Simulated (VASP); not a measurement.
## HfRu: single point with PBE

The system is HfRu.

```
Hf Ru
1.0
     3.23300    0.00000    0.00000
     0.00000    3.23300    0.00000
     0.00000    0.00000    3.23300
Hf Ru
1 1
Direct
  0.00000 0.00000 0.00000
  0.50000 0.50000 0.50000
```

```
Program                : VASP 6.6.1
Task                   : single point
Functional             : PBE
Potentials or basis    : VASP PAW PBE potentials, release 64 (Hf_pv, Ru_pv)
Cutoff                 : 520 eV
k mesh                 : 6 × 6 × 6
Occupations            : methfessel-paxton, width 0.05 eV
Spin                   : no spin polarisation
Dipole correction      : no
Further INCAR settings : ALGO = Normal; EDIFF = 1e-06; NBANDS = 19
```

```yaml
Pressure: 2.0 GPa
Band_gap_on_the_k_mesh: none (metal or under the smearing width)
```

Levels at points of the mesh, in eV from the Fermi level:
```csv
k point,band 8,band 9,band 10,band 11,band 12,band 13,band 14,band 15,band 16,band 17
"(0.00, 0.00, 0.00)",-4.98,-4.98,-1.70,-1.70,-1.70,2.04,2.04,5.61,5.61,5.61
"(0.50, 0.00, 0.00)",-3.98,-3.31,-1.85,-1.85,-0.99,-0.96,1.10,1.43,1.43,4.11
"(0.50, 0.50, 0.00)",-5.06,-3.21,-3.21,-0.04,0.68,1.16,1.16,2.78,5.57,5.57
"(0.50, 0.50, 0.50)",-3.04,-3.04,-1.86,-1.86,-1.86,0.03,0.03,6.23,6.23,6.85
```

Run time: 6.8 s on 1 thread of Intel(R) Xeon(R) Platinum 8488C (Sapphire Rapids) (shared host), peak memory 0.14 GiB.

Spin-orbit coupling is left out, which matters for the levels of Hf.
